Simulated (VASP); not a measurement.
The system is ZnNi3N.

```xyz
5
Lattice="3.7270 0.0000 0.0000 0.0000 3.7270 0.0000 0.0000 0.0000 3.7270" Properties=species:S:1:pos:R:3 pbc="T T T"
Zn    0.0000    0.0000    0.0000
Ni    0.0000    1.8635    1.8635
Ni    1.8635    1.8635    0.0000
Ni    1.8635    0.0000    1.8635
N     1.8635    1.8635    1.8635
```

The cell comes from a database or a generator and needn't be the stable form of this composition.

| Quantity | Value |
| --- | --- |
| Program | VASP 6.6.1 |
| Task | relaxation of cell and atoms |
| Functional | PBE |
| Potentials or basis | VASP PAW PBE potentials, release 64 (Zn, Ni, N) |
| Cutoff | 600 eV |
| k mesh | 6 × 6 × 6 |
| Occupations | gaussian, width 0.1 eV |
| Spin | no spin polarisation |

At the start: pressure 6.8 GPa; volume 10.35 Å³/atom.

Question: How do energy, volume and symmetry change on relaxing?

Answer: Over 3 steps the energy falls by 6.7 meV/atom and the volume is 10.69 Å³/atom (+3.2 %); space group Pm-3m (No. 221, to 0.05 Å).

The path:
```csv
step,energy change (eV),largest force (eV/Å),pressure (GPa),volume (Å³)
1,0.0000,0.0000,6.77,51.77
2,-0.0037,0.0000,-5.55,55.12
3,-0.0337,0.0000,0.04,53.44
```

Final structure:
```
Zn Ni N
1.0
     3.76671    0.00000    0.00000
     0.00000    3.76671    0.00000
     0.00000    0.00000    3.76671
Zn Ni N
1 3 1
Direct
  0.00000 0.00000 0.00000
  0.00000 0.50000 0.50000
  0.50000 0.50000 0.00000
  0.50000 0.00000 0.50000
  0.50000 0.50000 0.50000
```

Caveat: the run has no spin polarisation.

Run time: the PBE cell relaxation behind this (5 atoms in its input) took 86 s of wall time on one MPI rank of Intel Xeon Platinum 8259CL (Skylake/Cascade Lake). Command: `mpirun -np 1 vasp_std > vasp.out`. The host was shared with other jobs.
